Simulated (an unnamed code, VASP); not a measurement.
**AlAs: VASP beside the unnamed code**

Wanted: the spread between two codes on one cell, functional and k mesh. The cell is taken from a series of VASP runs on this material, whose earlier steps may have relaxed, scaled or displaced it; both programs get it as it stands.

Main program and level: unnamed code; plane waves, with VASP 6.6.1 beside it; relaxation of cell and atoms at PBE and zone-centre phonons at LDA.

## 1. The starting structure

It takes space group F-43m (No. 216, cubic). Conventional cell: a = 5.733 Å, b = 5.733 Å, c = 5.733 Å, α = 90.00°, β = 90.00°, γ = 90.00°. As has 4 Al at 2.48 Å nearest. Nearest to Al lie 4 As at 2.48 Å. Farther neighbours are not listed.

## 2. The unnamed code: relaxation of cell and atoms, PBE

The unnamed code runs on its default PAW (the set named soft_2) files.

The relaxed volume is the usual yardstick between codes: its relative difference is about their pressure difference at one cell divided by the bulk modulus.

File input.yaml:

```yaml
crystal:
  lattice:
    - [0.0, 2.8662831273, 2.8662831273]
    - [2.8662831273, 0.0, 2.8662831273]
    - [2.8662831273, 2.8662831273, 0.0]
  atoms:
    - { symbol: As, position: [0.75, 0.75, 0.75] }
    - { symbol: Al, position: [0.0, 0.0, 0.0] }
hamiltonian:
  xc: pbe
  pseudopotentials: { kind: paw }
kpoints:
  mp_grid: { grid: [10, 10, 10] }
scf:
  occupations: { method: gaussian, width: 0.03 }
relax:
  f_tol: 0.01
  max_steps: 60
  cell: { stress_tol: 0.05 }
output:
  forces: true
  stress: true
```

The run is started by

```
> dft run input.yaml --threads 4 --pin off --max-ram 9216MiB --backend cpu --events-out ev --progress --plain --runs-dir out
```

Numbers of over 12 decimals in the logs are rounded to 6 here.

The log of the run:

```text
Engine: dft, aarch64-unknown-linux-gnu
Pseudopotentials: kind: paw
Pseudopotential: As, paw, valence charge 15, recommended cutoff 420 eV (normal), As.paw
Pseudopotential: Al, paw, valence charge 3, recommended cutoff 420 eV (normal), Al.paw
Functional definition: PBE
  parameter kappa = 0.804
  parameter beta = 0.066725
  exchange = pbe_x(kappa = kappa, mu = beta*pi^2/3)
  correlation = pbe_c(beta = beta)
Crystal: 2 atoms, lattice volume = 47.096 Å³
Basis set: ecut = 420 eV, 941 PW (Γ), exchange–correlation on 60×60×60 points (8 copies of the dense FFT grid, shifted against one another)
Bands: 13, of which v1, the nominal top of the filled ones, is band 9 counted from 1 (8 counted from 0)
Symmetry: 24 space group operations
Space group: F-43m (ITA 216), of the structure as read, at distance tolerance 3.6e-5 Å
k-points: 47 of 1000 (time reversal used)
Non-local potential: As, projectors of the file, l = 0: 2, l = 1: 2, l = 2: 3, l = 3: 1
Non-local potential: Al, projectors of the file, l = 0: 2, l = 1: 2, l = 2: 1
PAW form: soft (Blöchl's): semilocal exchange-correlation on the pseudo side does not see the compensation charge
PAW one-centre angular grid: As, 590 points (default); XC on 64 Gauss nodes
PAW one-centre angular grid: Al, 110 points (default); XC on 64 Gauss nodes
Initial density: superposition of atomic densities (neutral atoms: chi_scale 0, normalization atom), corrected by the library's trained network
Initial wavefunctions: pseudopotential atomic-orbital guess
Functional: x = pbe(κ = 0.804, μ = 0.219515), c = pbe(β = 0.066725)
SCF iter   1: F=—  HF=-5394.616621 eV  |F-HF|=—  |Δ(HF+E_count)|=         —  Δρ=1.83e-3  dr2=2.97e-3  ethr=1.77e-3  ⟨swp⟩=6.0  Hψ=3756  notcnv=0
preconditioner: auto → none  [insulator: Δε(μ)=1.480 eV  Ē_g=9.706 eV  σ=0.030 eV  W_gap=1.00  n_scr=14 (ndim 8)  ℏωp=15.3 eV  f_vac=0.009  D(μ)=0.00/eV (n_scr^D=0)  ε∞_Penn≈3.5]
SCF iter   2: F=—  HF=-5394.615728 eV  |F-HF|=—  |Δ(HF+E_count)|=   8.93e-4  Δρ=5.39e-4  dr2=1.41e-4  ethr=1.65e-5  ⟨swp⟩=2.0  Hψ=1305  notcnv=0
SCF iter   3: F=—  HF=-5394.615772 eV  |F-HF|=—  |Δ(HF+E_count)|=   4.38e-5  Δρ=2.14e-4  dr2=1.74e-5  ethr=7.84e-7  ⟨swp⟩=1.7  Hψ=690  notcnv=0
SCF iter   4: F=—  HF=-5394.615791 eV  |F-HF|=—  |Δ(HF+E_count)|=   1.86e-5  Δρ=3.03e-5  dr2=2.38e-7  ethr=9.68e-8  ⟨swp⟩=2.0  Hψ=799  notcnv=0
iter 5 did not close the SCF: its close was put off for the readings that it lacked (scf_convergence_deferred on its scf_iter line)
SCF iter   5: F=-5394.615791 eV  HF=-5394.615791 eV  |F-HF|=3.40e-8  |Δ(HF+E_count)|=   2.98e-7  Δρ=4.52e-6  dr2=1.05e-8  ethr=1.32e-9  ⟨swp⟩=2.0  Hψ=1034  notcnv=0
SCF iter   6: F=-5394.615791 eV  HF=-5394.615791 eV  |F-HF|=8.71e-10  |Δ(HF+E_count)|=   1.22e-8  Δρ=1.22e-6  dr2=4.79e-10  ethr=5.84e-11  ⟨swp⟩=2.0  Hψ=1992  notcnv=0
SCF 1 converged in 6 iterations: F = -5394.615791 eV  dr2 = 4.79e-10
  greatest PAW one-centre occupation: 0.999 electrons in one spin orbital (limit 2), on the As atom at site 0 (counted from 0), in its partial waves of l = 2
relax step   1: F+E_penalty+E_count = -5394.61579094 eV  Δ(F+E_penalty+E_count) = +0.000e0 eV  max|allowed force component| = 8.153e-17 eV/Å  Δτ_max = 0.0000 Å  P = -0.143 GPa  Ω = 47.096 Å³  (6 SCF iters, dr2 threshold 1.00e-7 eV, accepted)
[...]
relax step   2: F+E_penalty+E_count = -5394.61585071 eV  Δ(F+E_penalty+E_count) = -5.977e-5 eV  max|allowed force component| = 1.070e-17 eV/Å  Δτ_max = 0.0000 Å  P = -0.014 GPa  Ω = 47.006 Å³  energy of the carried Pulay correction = +1.554e-5 eV  (4 SCF iters, dr2 threshold 5.10e-8 eV, accepted)
[...]
relax step   3: F+E_penalty+E_count = -5394.61583192 eV  Δ(F+E_penalty+E_count) = +1.880e-5 eV  max|allowed force component| = 2.920e-17 eV/Å  Δτ_max = 0.0000 Å  P = -0.014 GPa  Ω = 47.006 Å³  stress off target by 1.43e-2 GPa  SCF on the basis re-selected at this cell (its energy is not comparable with the rows above)  (5 SCF iters)
basis re-selected at this cell: Δ(F+E_penalty+E_count) = +1.880e-5 eV, ΔP = -0.000 GPa vs the last step (what re-selecting the basis moved, of the pressure what is left beyond the Pulay correction that the steps carried, after the strain that the cell walked since its last selection, with what the two solves' SCF thresholds leave and, on support functions, any second-order correction that the steps lacked; it is no m [...]
SCF converged after 5 iterations
Free energy (F): -5394.615832 eV
Harris-Foulkes:  -5394.615832 eV  (|F-HF|=3.64e-12)
Internal energy: -5394.615832 eV  (E = F + TS)
E sigma→0 (E₀):  -5394.615832 eV
Fermi energy:    6.732454 eV
--- Per-component energies (eV) ---
  E_band       = -272.635837
  E_kinetic    = 125.768382
  E_local      = -2141.192968  (includes V_loc(G=0)·N_el)
  E_nonlocal   = -660.043778
  E_hartree    = 1141.553617
  E_xc         = -118.635474
  E_vxc        = -107.830225  (∫ρ·V_xc dr)
  E_paw        = -2303.040376  (= ΣΔE_a)
  E_vpaw       = 227.555536  (= ΣTr[D̂ρ^β])
  E_aug_tail   = 0.000007  (compensation charges beyond the density's cutoff)
  E_ewald      = -1439.025243
  E_smearing   = -0.000000  (= −TS)
  E_closure    = -0.000000  (closes the sum)
  Σ components = -5394.615832   (vs F -5394.615832, Δ=0.00e0)
--- Forces (eV/Å), atoms counted from 1 ---
  atom   1  As     0.00000000     0.00000000     0.00000000
  atom   2  Al    -0.00000000    -0.00000000    -0.00000000
  max |Σ_I F_I| component: 5.26e-17 eV/Å
--- Stress (GPa, compression-positive) ---
       -0.014271      -0.000000       0.000000
       -0.000000      -0.014271       0.000000
       -0.000000       0.000000      -0.014271
  P = ⅓ Tr σ = -0.0143 GPa (-0.143 kbar)
--- Relaxed structure (2 steps of the walk, 2 accepted, 1 SCFs on fresh bases) ---
  F+E_penalty+E_count = -5394.61583192 eV   max|allowed force component| = 2.920e-17 eV/Å   (the final SCF, on the basis selected at the relaxed cell)
  cell:  # Å, volume = 47.0060 Å³
    - [0, 2.864448, 2.864448]
    - [2.864448, 0, 2.864448]
    - [2.864448, 2.864448, 0]
  atoms:
    - { symbol: As, position: [0.750000, 0.750000, 0.750000] }
    - { symbol: Al, position: [0, 0, 0] }
```

It took 2.1 s on 4 threads of Arm Neoverse V1, shared host; peak memory 0.39 GiB.

## 3. VASP: relaxation of cell and atoms, PBE

The same cell, functional, mesh and smearing now go to VASP, with its own data sets and cutoff.

Lines of VASP's logs that name or quote its potential files are left out.

File INCAR:

```
SYSTEM = AlAs
PREC = Accurate
ENCUT = 450
EDIFF = 1E-07
NELM = 100
ISMEAR = 0
SIGMA = 0.03
LREAL = .FALSE.
ALGO = Normal
GGA = PE
NBANDS = 10
LORBIT = 11
LWAVE = .FALSE.
LCHARG = .FALSE.
KPAR = 8
IBRION = 2
NSW = 50
ISIF = 3
EDIFFG = -0.002
```

File POSCAR:

```
AlAs
1.0
    0.0000000000      2.8662831273      2.8662831273
    2.8662831273      0.0000000000      2.8662831273
    2.8662831273      2.8662831273      0.0000000000
As Al
1 1
Direct
    0.7500000000      0.7500000000      0.7500000000
    0.0000000000      0.0000000000      0.0000000000
```

File KPOINTS:

```
Automatic mesh
0
Gamma
10 10 10
0 0 0
```

PAW data sets: As and Al (PBE family, release 64).

The run is started by

```
> mpirun -np 8 vasp_std
```

The log of the run:

```text
[banner, memory and clock lines left out]
running    8 mpi-ranks, on    1 nodes
 distrk:  each k-point on    1 cores,    8 groups
 distr:  one band on    1 cores,    1 groups

 POSCAR found type information on POSCAR AsAl
 POSCAR found :  2 types and       2 ions
|                                                                             |
|           W    W    AA    RRRRR   N    N  II  N    N   GGGG   !!!           |
|           W    W   A  A   R    R  NN   N  II  NN   N  G    G  !!!           |
|           W    W  A    A  R    R  N N  N  II  N N  N  G       !!!           |
|           W WW W  AAAAAA  RRRRR   N  N N  II  N  N N  G  GGG   !            |
|           WW  WW  A    A  R   R   N   NN  II  N   NN  G    G                |
|           W    W  A    A  R    R  N    N  II  N    N   GGGG   !!!           |
|                                                                             |
|     For optimal performance we recommend to set                             |
|       NCORE = 2 up to number-of-cores-per-socket                            |
|     NCORE specifies how many cores store one orbital (NPAR=cpu/NCORE).      |
|     This setting can greatly improve the performance of VASP for DFT.       |
|     The default, NCORE=1 might be grossly inefficient on modern             |
|     multi-core architectures or massively parallel machines. Do your        |
|     Unfortunately you need to use the default for GW and RPA                |
|     calculations (for HF NCORE is supported but not extensively tested      |
|     yet).                                                                   |
|                                                                             |

 LDA part: xc-table for (Slater+PW92), standard interpolation
 POSCAR, INCAR and KPOINTS ok, starting setup
 FFT: planning ... GRIDC
 FFT: planning ... GRID_SOFT
 FFT: planning ... GRID
 WAVECAR not read
 entering main loop
       N       E                     dE             d eps       ncg     rms          rms(c)
DAV:   1     0.123242748373E+02    0.12324E+02   -0.28140E+03   948   0.528E+02
DAV:   2    -0.877334503755E+01   -0.21098E+02   -0.19738E+02  1284   0.836E+01
DAV:   3    -0.959683438832E+01   -0.82349E+00   -0.82268E+00  1144   0.175E+01
DAV:   4    -0.960301740674E+01   -0.61830E-02   -0.61821E-02  1122   0.184E+00
DAV:   5    -0.960312946221E+01   -0.11206E-03   -0.11205E-03  1140   0.238E-01    0.311E+00
DAV:   6    -0.941739973710E+01    0.18573E+00   -0.35937E-01  1006   0.230E+00    0.180E+00
DAV:   7    -0.938751960566E+01    0.29880E-01   -0.16420E-01  1110   0.170E+00    0.670E-01
DAV:   8    -0.938811728340E+01   -0.59768E-03   -0.11287E-02  1002   0.528E-01    0.112E-01
DAV:   9    -0.938823207374E+01   -0.11479E-03   -0.41186E-04  1108   0.124E-01    0.644E-02
DAV:  10    -0.938837799145E+01   -0.14592E-03   -0.21727E-04  1046   0.843E-02    0.886E-03
DAV:  11    -0.938837969116E+01   -0.16997E-05   -0.24580E-05  1150   0.208E-02    0.657E-03
DAV:  12    -0.938837969819E+01   -0.70264E-08   -0.15240E-06  1048   0.717E-03    0.287E-03
DAV:  13    -0.938837982509E+01   -0.12690E-06   -0.69536E-07  1034   0.375E-03    0.143E-03
DAV:  14    -0.938837981350E+01    0.11595E-07   -0.29807E-08   532   0.966E-04
   1 F= -.93883798E+01 E0= -.93883798E+01  d E =-.938838E+01
 curvature:   0.00 expect dE= 0.000E+00 dE for cont linesearch  0.000E+00
 trial: gam= 0.00000 g(F)=  0.749E-47 g(S)=  0.253E-06 ort = 0.000E+00 (trialstep = 0.100E+01)
 search vector abs. value=  0.253E-06
 reached required accuracy - stopping structural energy minimisation
```

From OUTCAR (step 3):

```text
ion  position               nearest neighbor table
   1  0.750  0.750  0.750-   2 2.48   2 2.48   2 2.48   2 2.48
   2  0.000  0.000  0.000-   1 2.48   1 2.48   1 2.48   1 2.48

  LATTYP: Found a face centered cubic cell.
 ALAT       =     5.7325662546

 Subroutine GETGRP returns: Found 24 space group operations
 (whereof 24 operations were pure point group operations)

The static configuration has the point symmetry T_d .

 Found     47 irreducible k-points:

   k-points           NKPTS =     47   k-points in BZ     NKDIM =     47   number of bands    NBANDS=     10

   dimension x,y,z NGX =    28 NGY =   28 NGZ =   28
   dimension x,y,z NGXF=    56 NGYF=   56 NGZF=   56

   ENCUT  =  450.0 eV  33.07 Ry    5.75 a.u.   7.01  7.01  7.01*2*pi/ulx,y,z

   NELECT =       8.0000    total number of electrons

 k-points in reciprocal lattice and weights: Automatic mesh
   0.00000000  0.00000000  0.00000000       0.001
   0.10000000  0.00000000  0.00000000       0.008
   0.20000000  0.00000000  0.00000000       0.008
   0.30000000  0.00000000  0.00000000       0.008
   0.40000000  0.00000000  0.00000000       0.008
   0.50000000  0.00000000  0.00000000       0.004
   0.10000000  0.10000000  0.00000000       0.006
   0.20000000  0.10000000  0.00000000       0.024
   0.30000000  0.10000000  0.00000000       0.024
[...]
-0.30000000  0.40000000  0.20000000       0.024
  -0.30000000  0.50000000  0.20000000       0.012

 average (electrostatic) potential at core
       1 -49.9035       2 -76.5561

 E-fermi :   3.7468

 k-point     1 :       0.0000    0.0000    0.0000
  band No.  band energies     occupation
      1      -8.0848      2.00000
      2       3.5734      2.00000
      3       3.5734      2.00000
      4       3.5734      2.00000
      5       5.3367      0.00000
      6       7.7957      0.00000
      7       7.7957      0.00000
      8       7.7957      0.00000
      9      12.2435      0.00000
    ...

 k-point     2 :       0.1000    0.0000    0.0000
  band No.  band energies     occupation
      1      -7.9911      2.00000
      2       2.5337      2.00000
      3       3.4698      2.00000
      4       3.4698      2.00000
      5       6.0134      0.00000
      6       7.9732      0.00000
      7       7.9806      0.00000
      8       7.9806      0.00000
      9      12.0726      0.00000
    ...

 k-point     3 :       0.2000    0.0000    0.0000
  band No.  band energies     occupation
      1      -7.7231      2.00000
      2       0.9857      2.00000
      3       3.2356      2.00000
      4       3.2356      2.00000
      5       6.1590      0.00000
      6       8.3225      0.00000
      7       8.3225      0.00000
      8       9.0598      0.00000
      9      11.7064      0.00000
    ...

  Total        0.0018691      0.0018691      0.0018691      0.0000000      0.0000000     -0.0000000
  in kB        0.0635858      0.0635858      0.0635858      0.0000000      0.0000000     -0.0000000
  external PRESSURE =       0.0635858 kB  Pullay stress =       0.0000000 kB

  energy-cutoff  :      450.00
  volume of cell :       47.10
      direct lattice vectors                 reciprocal lattice vectors
     0.000000000  2.866283127  2.866283127    -0.174441944  0.174441944  0.174441944
     2.866283127  0.000000000  2.866283127     0.174441944 -0.174441944  0.174441944
     2.866283127  2.866283127  0.000000000     0.174441944  0.174441944 -0.174441944

 POSITION                                       TOTAL-FORCE (eV/Angst)
 -----------------------------------------------------------------------------------
      4.29942      4.29942      4.29942        -0.000000     -0.000000     -0.000000
      0.00000      0.00000      0.00000         0.000000      0.000000      0.000000
 -----------------------------------------------------------------------------------
    total drift:                                0.000000      0.000000      0.000000

  FREE ENERGIE OF THE ION-ELECTRON SYSTEM (eV)
  ---------------------------------------------------
  free  energy   TOTEN  =        -9.3883798135 eV

  energy  without entropy=       -9.3883798135  energy(sigma->0) =       -9.38837981

 reached required accuracy - stopping structural energy minimisation

 total charge
# of ion       s       p       d       tot
------------------------------------------
    1        1.195   1.656   0.023   2.874
    2        0.404   0.355   0.000   0.759
--------------------------------------------------
tot          1.598   2.012   0.023   3.633

[... 3 further parts left out ...]
```

CONTCAR:

```
AlAs
   1.00000000000000
     0.0000000000000000    2.8662831273000000    2.8662831273000000
     2.8662831273000000    0.0000000000000000    2.8662831273000000
     2.8662831273000000    2.8662831273000000    0.0000000000000000
  As              Al
     1     1
Direct
     0.7500000000000000    0.7500000000000000    0.7500000000000000
     0.0000000000000000    0.0000000000000000    0.0000000000000000
```

## 4. Differences

Known differences besides the potentials themselves: both relaxations stop at a tolerance, which leaves soft axes loose, and VASP keeps its plane-wave basis; the data sets hold 18 valence electrons in the unnamed code (default PAW (the set named soft_2) files) and 8 in VASP; the cutoff is 420 eV in the unnamed code and 450 eV in VASP; VASP leaves aspherical gradient terms in its spheres out (LASPH is not set), the unnamed code keeps them; the unnamed code adds a Pulay correction to the stress that steers its cell, VASP none. Total energies have different zeros and are not compared.

Compared:

| quantity | unnamed code | VASP | difference |
| --- | --- | --- | --- |
| volume (Å³) | 47.01 | 47.10 | -0.19 % |
| edge a after relaxation, in the typed setting (Å) | 4.051 | 4.053 | -0.06 % |

The walks stopped with -0.01 GPa left in the unnamed code and 0.01 GPa in VASP; each walk ends within a tolerance, so the volume difference is uncertain by about these residues over the bulk modulus, most in soft cells.

(Part 1 of 2 ends here.)

[Lines on the potential files, build, host, timing and source positions are cut from VASP's logs without a mark.]

[Logs are printed without paths, hosts, clocks, repeated set-up lines and the standing remarks that a program may print on its own settings, such as how far it seeks lower states.]

[Hosts, paths, dates, database ids (printed as entryN), source tags and the programs' standing remarks are cut or masked in the printed files.]
